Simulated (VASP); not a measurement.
# AlRePb (I4mm) in VASP: a series of runs, part 2 of 2

VASP 6.6.1. Earlier steps stand in the parts before.

### 3 Single point, PBE (Si replaced by Pb, lengths x 1.055, strained and moved within the space group)

INCAR reads:

```
SYSTEM = AlRePb
PREC = Accurate ; ENCUT = 520
EDIFF = 1E-7 ; ISMEAR = 0
SIGMA = 0.02 ; LREAL = .False.
LASPH = .True. ; NELM = 100
ALGO = Normal ; ISIF = 2
LWAVE = .False. ; LCHARG = .True.
GGA = PE ; LELF = .True.
LVHAR = .True. ; NBANDS = 19
```

KPOINTS reads:

```
regular mesh
0
Gamma
  14 14 14
  0 0 0
```

POSCAR reads:

```
AlRePb
1.0
   -1.7409988033      1.7409988033      4.2707322850
    1.7409988033     -1.7409988033      4.2707322850
    1.7409988033      1.7409988033     -4.2707322850
Al Pb Re
1 1 1
Direct
    0.6490892873      0.6490892873      0.0000000000
    0.3479214407      0.3479214407      0.0000000000
    1.0029892821      1.0029892821      0.0000000000
```

Potentials or basis: VASP PAW PBE potentials, release 64 (Al, Pb_d, Re).

Command:

```sh
> cat potpaw_PBE.64/Al/POTCAR potpaw_PBE.64/Pb_d/POTCAR potpaw_PBE.64/Re/POTCAR > POTCAR
> mpirun -np 1 vasp_std > vasp.out
```

OUTCAR:

```text
SYSTEM = AlRePb
   PREC = Accurate
   ENCUT = 520
   EDIFF = 1E-7
   ISMEAR = 0
   LREAL = .False.
   LASPH = .True.
   NELM = 100
   ISIF = 2
   GGA = PE

 ion  position               nearest neighbor table
   1  0.649  0.649  0.000-   2 2.57   3 2.76   3 2.76   3 2.76   3 2.76   2 2.99   2 2.99   2 2.99
                             2 2.99   3 3.02
   2  0.348  0.348  0.000-   1 2.57   3 2.80   3 2.80   3 2.80   3 2.80   3 2.95   1 2.99   1 2.99
                             1 2.99   1 2.99
   3  0.003  0.003  0.000-   1 2.76   1 2.76   1 2.76   1 2.76   2 2.80   2 2.80   2 2.80   2 2.80
                             2 2.95   1 3.02

  LATTYP: Found a body centered tetragonal cell.
 ALAT       =     3.4819976066
 C/A-ratio  =     2.4530357384

  Lattice vectors:

 A1 = (  -1.7409988033,   1.7409988033,   4.2707322850)
 A2 = (   1.7409988033,  -1.7409988033,   4.2707322850)
 A3 = (   1.7409988033,   1.7409988033,  -4.2707322850)

Analysis of symmetry for initial positions (statically):
=====================================================================
 Subroutine PRICEL returns:
 Original cell was already a primitive cell.

 Routine SETGRP: Setting up the symmetry group for a
 body centered tetragonal supercell.
[... 166 lines left out ...]
  ---------------------------------------------------
  free energy    TOTEN  =       -18.06484053 eV

  energy without entropy =      -18.06482816  energy(sigma->0) =      -18.06483435

 E-fermi :   9.4742     XC(G=0): -12.0127

 val. band max:        9.4536397163   @ k =  -0.2143   0.2143   0.0000
 cond. band min:       9.4994754432   @ k =  -0.3571   0.4286   0.3571
 fundamental gap:      0.0458357269
 Fermi energy:         9.4741575096

 k-point     1 :       0.0000    0.0000    0.0000
  band No.  band energies     occupation
      1      -7.6934      2.00000
      2      -7.6878      2.00000
      3      -7.4884      2.00000
      4      -7.4884      2.00000
      5      -7.4363      2.00000
      6      -3.2569      2.00000
[... 505 lines left out ...]
      6      -1.5766      2.00000
[... 11 lines left out ...]
     18      16.6975      0.00000
     19      18.3143      0.00000

 [... further k-points ...]
[... 5 lines left out ...]
  --------------------------------------------------------------------------------------
  -------------------------------------------------------------------------------------
  Total        1.1141935      1.1141935      6.3261891      0.0000000     -0.0000000      0.0000000
  in kB       34.4756071     34.4756071    195.7462581      0.0000000     -0.0000000      0.0000000
  external PRESSURE =      88.2324908 kB  Pullay stress =       0.0000000 kB

 VOLUME and BASIS-vectors are now :
 -----------------------------------------------------------------------------
  energy-cutoff  :      520.00
  volume of cell :       51.78
      direct lattice vectors                 reciprocal lattice vectors
    -1.740998803  1.740998803  4.270732285     0.000000000  0.287191467  0.117075941
     1.740998803 -1.740998803  4.270732285     0.287191467  0.000000000  0.117075941
     1.740998803  1.740998803 -4.270732285     0.287191467  0.287191467  0.000000000

 POSITION                                       TOTAL-FORCE (eV/Angst)
 -----------------------------------------------------------------------------------
      0.00000      0.00000      5.54417         0.000000      0.000000      1.719693
      0.00000      0.00000      2.97176        -0.000000     -0.000000     -3.294908
      0.00000      0.00000      0.02553         0.000000      0.000000      1.575216
 -----------------------------------------------------------------------------------
    total drift:                                0.000000      0.000000      0.000201

  FREE ENERGIE OF THE ION-ELECTRON SYSTEM (eV)
  ---------------------------------------------------
  free  energy   TOTEN  =       -18.0648405302 eV

  energy  without entropy=      -18.0648281629  energy(sigma->0) =      -18.06483435
```

OSZICAR:

```text
N       E                     dE             d eps       ncg     rms          rms(c)
DAV:   1     0.158308313895E+03    0.15831E+03   -0.11978E+04 14489   0.150E+03
DAV:   2    -0.954378891309E+01   -0.16785E+03   -0.16177E+03 14429   0.459E+02
DAV:   3    -0.186020840260E+02   -0.90583E+01   -0.89103E+01 15420   0.102E+02
DAV:   4    -0.187811167076E+02   -0.17903E+00   -0.17861E+00 15194   0.119E+01
DAV:   5    -0.187879826044E+02   -0.68659E-02   -0.68639E-02 15136   0.233E+00    0.229E+01
DAV:   6    -0.182209294646E+02    0.56705E+00   -0.27551E+00 16408   0.264E+01    0.619E+00
DAV:   7    -0.181049588704E+02    0.11597E+00   -0.56584E-01 16981   0.104E+01    0.495E+00
DAV:   8    -0.180663612905E+02    0.38598E-01   -0.11641E-01 15792   0.583E+00    0.303E-01
DAV:   9    -0.180649531274E+02    0.14082E-02   -0.54969E-03 15450   0.103E+00    0.173E-01
DAV:  10    -0.180648393226E+02    0.11380E-03   -0.50816E-04 16098   0.215E-01    0.604E-02
DAV:  11    -0.180648413224E+02   -0.19998E-05   -0.61034E-05 16522   0.124E-01    0.195E-02
DAV:  12    -0.180648407576E+02    0.56479E-06   -0.69003E-06 15229   0.261E-02    0.237E-03
DAV:  13    -0.180648405013E+02    0.25628E-06   -0.55233E-07 13024   0.703E-03    0.134E-03
DAV:  14    -0.180648405302E+02   -0.28860E-07   -0.22034E-08  6855   0.243E-03
   1 F= -.18064841E+02 E0= -.18064834E+02  d E =-.123672E-04
```

Wall time 6.7 min (1 thread of Intel Xeon Platinum 8375C at 2.90GHz (Ice Lake), shared host); peak memory 0.45 GiB.

Results:

```yaml
Free_energy: -18.0648 eV
Pressure: 8.8 GPa
Largest_force: 3.295 eV/Å
Band_gap_on_the_k_mesh: 0.05 eV, indirect (least direct gap 0.66 eV)
```

Forces on the atoms (eV/Å):
```
Al   0.000  0.000  1.720
Pb   0.000  0.000 -3.295
Re   0.000  0.000  1.575
```

Levels at points of the mesh, in eV from the valence-band top:
| k point | band 8 | band 9 | band 10 | band 11 | band 12 | band 13 | band 14 | band 15 | band 16 | band 17 |
| --- | --- | --- | --- | --- | --- | --- | --- | --- | --- | --- |
| (0.00, 0.00, 0.00) | -2.93 | -2.50 | -1.86 | -1.86 | -0.40 | 3.03 | 3.76 | 3.76 | 4.36 | 5.57 |
| (0.50, 0.00, 0.00) | -4.28 | -3.37 | -2.36 | -1.90 | -0.43 | 0.84 | 2.73 | 5.07 | 5.45 | 6.41 |
| (0.50, 0.50, 0.00) | -4.35 | -4.05 | -2.45 | -2.35 | -1.18 | 0.94 | 1.43 | 2.88 | 3.55 | 4.93 |
| (0.50, 0.50, 0.50) | -2.96 | -1.24 | -0.84 | -0.84 | -0.44 | 0.82 | 0.82 | 4.24 | 6.65 | 6.78 |

Caveat: spin-orbit coupling is left out, which as a rule narrows the gap of such compounds by several tenths of an eV; forces of over 1 eV/Å show positions far from the minimum, so gaps and moduli don't describe the material at rest. A k mesh can miss the band edges.
